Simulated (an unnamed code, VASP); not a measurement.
# Cross-check of Cr2CoO4 (Cochromite) between VASP and the unnamed code

One calculation is typed for both programs; each brings its own data sets and cutoff. How far apart do they land? The cell is taken from a series of VASP runs on this material, whose earlier steps may have relaxed, scaled or displaced it; both programs get it as it stands.

Main program and level: unnamed code; plane waves, with VASP 6.6.1 beside it; single point at PBE, DFT+U.

In doubt: warnings of the run leave room for a lower electronic state, so energies may not be the lowest and differences between runs may mislead.

## 1. The structure

The structure is cubic, space group Fd-3m (No. 227). Conventional cell: a = 8.335 Å, b = 8.335 Å, c = 8.335 Å, α = 90.00°, β = 90.00°, γ = 90.00°. Cr has 6 O at 2.00 Å nearest. Nearest to Co lie 4 O at 1.96 Å. Nearest to O lie 1 Co at 1.96 Å and 3 Cr at 2.00 Å. Farther neighbours and most contacts between anions are not listed.

Coordinates:

```
Cr Co O
1.0
     0.00000    4.16730    4.16730
     4.16730    0.00000    4.16730
     4.16730    4.16730    0.00000
Cr Co O
4 2 8
Direct
  0.12500 0.12500 0.12500
  0.62500 0.12500 0.12500
  0.12500 0.12500 0.62500
  0.12500 0.62500 0.12500
  0.75000 0.75000 0.75000
  0.50000 0.50000 0.50000
  0.88600 0.88600 0.88600
  0.90800 0.36400 0.36400
  0.88600 0.88600 0.34200
  0.36400 0.90800 0.36400
  0.34200 0.88600 0.88600
  0.36400 0.36400 0.36400
  0.88600 0.34200 0.88600
  0.36400 0.36400 0.90800
```

## 2. VASP: single point, PBE, DFT+U

A single point gives forces, pressure and levels at one fixed geometry, so differences don't come from the geometry; what else differs is listed under the comparison.

Lines of VASP's logs that name or quote its potential files are left out.

The input, INCAR:

```
SYSTEM = Cr2CoO4
PREC = Normal
ENCUT = 480
EDIFF = 1E-06
NELM = 150
ISMEAR = -1
SIGMA = 0.05
LREAL = .FALSE.
ALGO = Normal
GGA = PE
NBANDS = 79
ISPIN = 2
MAGMOM = 3 3 -3 -3 3 3 0 0 0 0 0 0 0 0
LDAU = .TRUE.
LDAUTYPE = 2
LDAUL = 2 2 -1
LDAUU = 3.5 3.5 0
LDAUJ = 0 0 0
LDAUPRINT = 1
LASPH = .TRUE.
LMAXMIX = 4
LORBIT = 11
LWAVE = .FALSE.
LCHARG = .FALSE.
KPAR = 4
AMIX = 0.2
BMIX = 1E-04
AMIX_MAG = 0.8
BMIX_MAG = 1E-04
```

The input, POSCAR:

```
Cr2CoO4
1.0
    0.0000000000      4.1673000000      4.1673000000
    4.1673000000      0.0000000000      4.1673000000
    4.1673000000      4.1673000000      0.0000000000
Cr Co O
4 2 8
Direct
    0.1250000000      0.1250000000      0.1250000000
    0.6250000000      0.1250000000      0.1250000000
    0.1250000000      0.1250000000      0.6250000000
    0.1250000000      0.6250000000      0.1250000000
    0.7500000000      0.7500000000      0.7500000000
    0.5000000000      0.5000000000      0.5000000000
    0.8860000000      0.8860000000      0.8860000000
    0.9080000000      0.3640000000      0.3640000000
    0.8860000000      0.8860000000      0.3420000000
    0.3640000000      0.9080000000      0.3640000000
    0.3420000000      0.8860000000      0.8860000000
    0.3640000000      0.3640000000      0.3640000000
    0.8860000000      0.3420000000      0.8860000000
    0.3640000000      0.3640000000      0.9080000000
```

The input, KPOINTS:

```
Automatic mesh
0
Gamma
6 6 6
0 0 0
```

Potentials, in the order of the species: Cr_pv, Co and O (PBE family, release 64).

Launch:

```console
> mpirun -np 4 vasp_std
```

Numbers of over 12 decimals in the logs are rounded to 6 here.

Output:

```text
[banner, memory and clock lines left out]
running    4 mpi-ranks, on    1 nodes
 distrk:  each k-point on    1 cores,    4 groups
 distr:  one band on    1 cores,    1 groups

 POSCAR found type information on POSCAR CrCoO
 POSCAR found :  3 types and      14 ions
 LDA part: xc-table for (Slater+PW92), standard interpolation
 POSCAR, INCAR and KPOINTS ok, starting setup
 FFT: planning ... GRIDC
 FFT: planning ... GRID_SOFT
 FFT: planning ... GRID
 WAVECAR not read
 entering main loop
       N       E                     dE             d eps       ncg     rms          rms(c)
DAV:   1     0.155454100817E+04    0.15545E+04   -0.55087E+04 14584   0.161E+03
DAV:   2     0.117415267051E+03   -0.14371E+04   -0.13179E+04 14675   0.491E+02
DAV:   3    -0.105727964050E+03   -0.22314E+03   -0.21003E+03 16101   0.201E+02
DAV:   4    -0.118605110706E+03   -0.12877E+02   -0.12641E+02 16400   0.492E+01
DAV:   5    -0.118961221119E+03   -0.35611E+00   -0.35517E+00 19094   0.853E+00    0.491E+01
DAV:   6    -0.102271984819E+03    0.16689E+02   -0.59000E+01 20205   0.497E+01    0.332E+01
DAV:   7    -0.103944014613E+03   -0.16720E+01   -0.16972E+01 20365   0.265E+01    0.239E+01
DAV:   8    -0.104319704281E+03   -0.37569E+00   -0.21987E+00 18594   0.112E+01    0.199E+01
DAV:   9    -0.104730813000E+03   -0.41111E+00   -0.46982E-01 18254   0.383E+00    0.926E+00
DAV:  10    -0.104899526084E+03   -0.16871E+00   -0.23035E-01 17979   0.358E+00    0.184E+00
DAV:  11    -0.104908032776E+03   -0.85067E-02   -0.43910E-02 16586   0.121E+00    0.854E-01
DAV:  12    -0.104906137776E+03    0.18950E-02   -0.14620E-02 17511   0.638E-01    0.502E-01
DAV:  13    -0.104907685075E+03   -0.15473E-02   -0.30891E-03 19592   0.447E-01    0.212E-01
DAV:  14    -0.104907731101E+03   -0.46025E-04   -0.55668E-04 16888   0.116E-01    0.136E-01
DAV:  15    -0.104907862059E+03   -0.13096E-03   -0.17751E-04 18639   0.104E-01    0.480E-02
DAV:  16    -0.104907867778E+03   -0.57190E-05   -0.77859E-05 18150   0.674E-02    0.214E-02
DAV:  17    -0.104907870333E+03   -0.25546E-05   -0.10840E-05 17550   0.205E-02    0.138E-02
DAV:  18    -0.104907872319E+03   -0.19866E-05   -0.34059E-06 13843   0.122E-02    0.909E-03
DAV:  19    -0.104907874407E+03   -0.20872E-05   -0.29790E-06 11815   0.126E-02    0.503E-03
DAV:  20    -0.104907874577E+03   -0.17056E-06   -0.81760E-07  9927   0.520E-03
   1 F= -.10490787E+03 E0= -.10490787E+03  d E =-.538210E-11  mag=     6.0000
```

From OUTCAR (step 2):

```text
ion  position               nearest neighbor table
   1  0.125  0.125  0.125-   8 2.00  10 2.00  11 2.00  13 2.00   9 2.00  14 2.00   2 2.95   3 2.95
                             4 2.95   3 2.95   4 2.95   2 2.95
   2  0.625  0.125  0.125-   7 2.00  12 2.00  10 2.00   9 2.00  13 2.00  14 2.00   1 2.95   3 2.95
                             4 2.95   1 2.95   3 2.95   4 2.95
   3  0.125  0.125  0.625-   7 2.00  12 2.00  10 2.00  11 2.00   8 2.00  13 2.00   1 2.95   1 2.95
                             2 2.95   4 2.95   4 2.95   2 2.95
   4  0.125  0.625  0.125-   7 2.00  12 2.00   9 2.00  11 2.00   8 2.00  14 2.00   1 2.95   3 2.95
                             1 2.95   2 2.95   3 2.95   2 2.95
   5  0.750  0.750  0.750-   9 1.96  11 1.96  13 1.96   7 1.96
   6  0.500  0.500  0.500-   8 1.96  10 1.96  14 1.96  12 1.96
   7  0.886  0.886  0.886-   5 1.96   3 2.00   4 2.00   2 2.00
   8  0.908  0.364  0.364-   6 1.96   1 2.00   4 2.00   3 2.00
   9  0.886  0.886  0.342-   5 1.96   1 2.00   4 2.00   2 2.00
  10  0.364  0.908  0.364-   6 1.96   1 2.00   3 2.00   2 2.00
  11  0.342  0.886  0.886-   5 1.96   1 2.00   4 2.00   3 2.00
  12  0.364  0.364  0.364-   6 1.96   3 2.00   4 2.00   2 2.00
  13  0.886  0.342  0.886-   5 1.96   1 2.00   3 2.00   2 2.00
  14  0.364  0.364  0.908-   6 1.96   1 2.00   4 2.00   2 2.00

  LATTYP: Found a face centered cubic cell.
 ALAT       =     8.3346000000

 Subroutine GETGRP returns: Found 48 space group operations
 (whereof 24 operations were pure point group operations)

The static configuration has the point symmetry T_d .
 The point group associated with its full space group is O_h .

 Found     46 irreducible k-points:

   k-points           NKPTS =     46   k-points in BZ     NKDIM =     46   number of bands    NBANDS=     79

   dimension x,y,z NGX =    32 NGY =   32 NGZ =   32
   dimension x,y,z NGXF=    64 NGYF=   64 NGZF=   64

   ENCUT  =  480.0 eV  35.28 Ry    5.94 a.u.  10.53 10.53 10.53*2*pi/ulx,y,z

   NELECT =     114.0000    total number of electrons

 k-points in reciprocal lattice and weights: Automatic mesh
   0.00000000  0.00000000  0.00000000       0.005
   0.16666667  0.00000000  0.00000000       0.019
   0.00000000  0.16666667  0.00000000       0.019
   0.33333333  0.00000000  0.00000000       0.019
   0.00000000  0.33333333  0.00000000       0.019
   0.50000000  0.00000000  0.00000000       0.009
   0.00000000  0.50000000  0.00000000       0.009
   0.16666667  0.16666667  0.00000000       0.019
   0.00000000  0.16666667  0.16666667       0.009
[...]
0.16666667 -0.33333333  0.50000000       0.019
   0.50000000  0.16666667 -0.33333333       0.019

atom =   1  type =  1  l = 2

 onsite density matrix

spin component  1

  0.9494  0.0014  0.0197  0.0014  0.0009
  0.0014  0.9519 -0.0059  0.0014  0.0102
  0.0197 -0.0059  0.3088 -0.0106 -0.0050
  0.0014  0.0014 -0.0106  0.9494 -0.0166
  0.0009  0.0102 -0.0050 -0.0166  0.3146

spin component  2

  0.0475 -0.0012 -0.0045 -0.0005 -0.0002
 -0.0012  0.0484  0.0035 -0.0012 -0.0061
 -0.0045  0.0035  0.2229  0.0024  0.0026
 -0.0005 -0.0012  0.0024  0.0475  0.0038
 -0.0002 -0.0061  0.0026  0.0038  0.2198

 occupancies and eigenvectors

[...]
o =  0.9886  v = -0.7071  0.0000 -0.0000  0.7071 -0.0000  0.0000  0.0000  0.0000  0.0000  0.0000      0.0000  0.0000  0.0000  0.0000  0.0000  0.0000  0.0000  0.0000  0.0000  0.0000

 average (electrostatic) potential at core
       1 -70.2007       2 -70.2007       3 -70.2509       4 -70.2509       5 -82.3374
       6 -82.3374       7 -68.9963       8 -68.9963       9 -68.9773      10 -68.9773
      11 -68.9963      12 -68.9963      13 -68.9773      14 -68.9773

 E-fermi :   6.7404

 spin component 1
 k-point     1 :       0.0000    0.0000    0.0000
  band No.  band energies     occupation
    ...
     56       4.7808      1.00000
     57       4.7950      1.00000
     58       5.0144      1.00000
     59       5.0177      1.00000
     60       5.0190      1.00000
     61       9.2490      0.00000
     62       9.3368      0.00000
     63       9.4098      0.00000
     64       9.4279      0.00000
     65       9.6148      0.00000
    ...

 k-point     2 :       0.1667    0.0000    0.0000
  band No.  band energies     occupation
    ...
     56       4.6864      1.00000
     57       4.7804      1.00000
     58       4.9958      1.00000
     59       5.0895      1.00000
     60       5.0898      1.00000
     61       9.1943      0.00000
     62       9.3307      0.00000
     63       9.4007      0.00000
     64       9.5183      0.00000
     65       9.5478      0.00000
    ...

 k-point     3 :       0.0000    0.1667    0.0000
  band No.  band energies     occupation
    ...
     56       4.7227      1.00000
     57       4.7516      1.00000
     58       5.0332      1.00000
     59       5.0980      1.00000
     60       5.1542      1.00000
     61       9.2935      0.00000
     62       9.3195      0.00000
     63       9.3828      0.00000
     64       9.5265      0.00000
     65       9.5602      0.00000
    ...

 k-point     4 :       0.3333    0.0000    0.0000
  band No.  band energies     occupation
    ...
     56       4.6944      1.00000
     57       4.9219      1.00000
     58       5.0082      1.00000
     59       5.1374      1.00000
     60       5.1823      1.00000
     61       9.0991      0.00000
     62       9.2997      0.00000
     63       9.3576      0.00000
     64       9.4017      0.00000
     65       9.5770      0.00000
    ...

 k-point     5 :       0.0000    0.3333    0.0000
  band No.  band energies     occupation
    ...
     56       4.7082      1.00000
     57       4.7118      1.00000
     58       5.0818      1.00000
     59       5.1807      1.00000
     60       5.2342      1.00000
     61       9.1669      0.00000
     62       9.3374      0.00000
     63       9.3713      0.00000
     64       9.5071      0.00000
     65       9.8041      0.00000
    ...

 k-point     6 :       0.5000    0.0000    0.0000
  band No.  band energies     occupation
    ...
     56       4.7856      1.00000
     57       4.9161      1.00000
     58       5.1293      1.00000
     59       5.1444      1.00000
     60       5.1605      1.00000
     61       9.0603      0.00000
     62       9.3107      0.00000
     63       9.3111      0.00000
     64       9.3426      0.00000
     65       9.5728      0.00000
    ...

  Total        8.0176645      8.1720151      8.1720151      0.0000000      0.0458952      0.0000000
  in kB       88.7491428     90.4576813     90.4576813      0.0000000      0.5080231      0.0000000
  external PRESSURE =      89.8881685 kB  Pullay stress =       0.0000000 kB

  energy-cutoff  :      480.00
  volume of cell :      144.74
      direct lattice vectors                 reciprocal lattice vectors
     0.000000000  4.167300000  4.167300000    -0.119981763  0.119981763  0.119981763
     4.167300000  0.000000000  4.167300000     0.119981763 -0.119981763  0.119981763
     4.167300000  4.167300000  0.000000000     0.119981763  0.119981763 -0.119981763

 POSITION                                       TOTAL-FORCE (eV/Angst)
 -----------------------------------------------------------------------------------
      1.04183      1.04183      1.04183         0.000000     -0.000000      0.000000
      1.04183      3.12548      3.12548         0.000000     -0.000000      0.000000
      3.12548      3.12548      1.04183         0.000000     -0.000000      0.000000
      3.12548      1.04183      3.12548         0.000000     -0.000000      0.000000
      6.25095      6.25095      6.25095         0.041800     -0.000000      0.000000
      4.16730      4.16730      4.16730        -0.041800     -0.000000     -0.000000
      7.38446      7.38446      7.38446        -0.242051     -0.115064     -0.115064
      3.03379      5.30081      5.30081         0.242051     -0.115064     -0.115064
      5.11744      5.11744      7.38446         0.141365      0.142624     -0.142624
      5.30081      3.03379      5.30081        -0.141365      0.142624     -0.142624
      7.38446      5.11744      5.11744        -0.242051      0.115064      0.115064
      3.03379      3.03379      3.03379         0.242051      0.115064      0.115064
      5.11744      7.38446      5.11744         0.141365     -0.142624      0.142624
      5.30081      5.30081      3.03379        -0.141365     -0.142624      0.142624
 -----------------------------------------------------------------------------------
    total drift:                               -0.000000     -0.000000      0.000000

  FREE ENERGIE OF THE ION-ELECTRON SYSTEM (eV)
  ---------------------------------------------------
  free  energy   TOTEN  =      -104.9078745772 eV

  energy  without entropy=     -104.9078745772  energy(sigma->0) =     -104.90787458

 total charge
# of ion       s       p       d       tot
------------------------------------------
    1        0.306   6.359   4.029  10.693
    2        0.306   6.359   4.029  10.693
    3        0.306   6.359   4.027  10.692
    4        0.306   6.359   4.027  10.692
    5        0.343   0.424   7.142   7.910
    6        0.343   0.424   7.142   7.910
    7        1.557   3.521   0.000   5.078
    8        1.557   3.521   0.000   5.078
    9        1.557   3.522   0.000   5.079
   10        1.557   3.522   0.000   5.079
   11        1.557   3.521   0.000   5.078
   12        1.557   3.521   0.000   5.078
   13        1.557   3.522   0.000   5.079
   14        1.557   3.522   0.000   5.079
--------------------------------------------------
tot         14.367  54.455  30.397  99.219

 magnetization (x)
# of ion       s       p       d       tot
------------------------------------------
    1        0.022   0.031   2.882   2.935
    2        0.022   0.031   2.882   2.935
    3       -0.018  -0.024  -2.822  -2.863
    4       -0.018  -0.024  -2.822  -2.863
    5        0.015   0.045   2.631   2.691
    6        0.015   0.045   2.631   2.691
    7        0.005   0.038   0.000   0.043
    8        0.005   0.038   0.000   0.043
    9        0.003   0.026   0.000   0.029
   10        0.003   0.026   0.000   0.029
   11        0.005   0.038   0.000   0.043
   12        0.005   0.038   0.000   0.043
   13        0.003   0.026   0.000   0.029
   14        0.003   0.026   0.000   0.029
--------------------------------------------------
tot          0.070   0.363   5.382   5.815

[... 6 further parts left out ...]
```

The run ends at a pressure of 8.99 GPa, with forces up to 0.29 eV/Å.

(Part 1 of 2 ends here.)

[Lines on the potential files, build, host, timing and source positions are cut from VASP's logs without a mark.]

[Logs are printed without paths, hosts, clocks, repeated set-up lines and the standing remarks that a program may print on its own settings, such as how far it seeks lower states.]

[Hosts, paths, dates, database ids (printed as entryN), source tags and the programs' standing remarks are cut or masked in the printed files.]
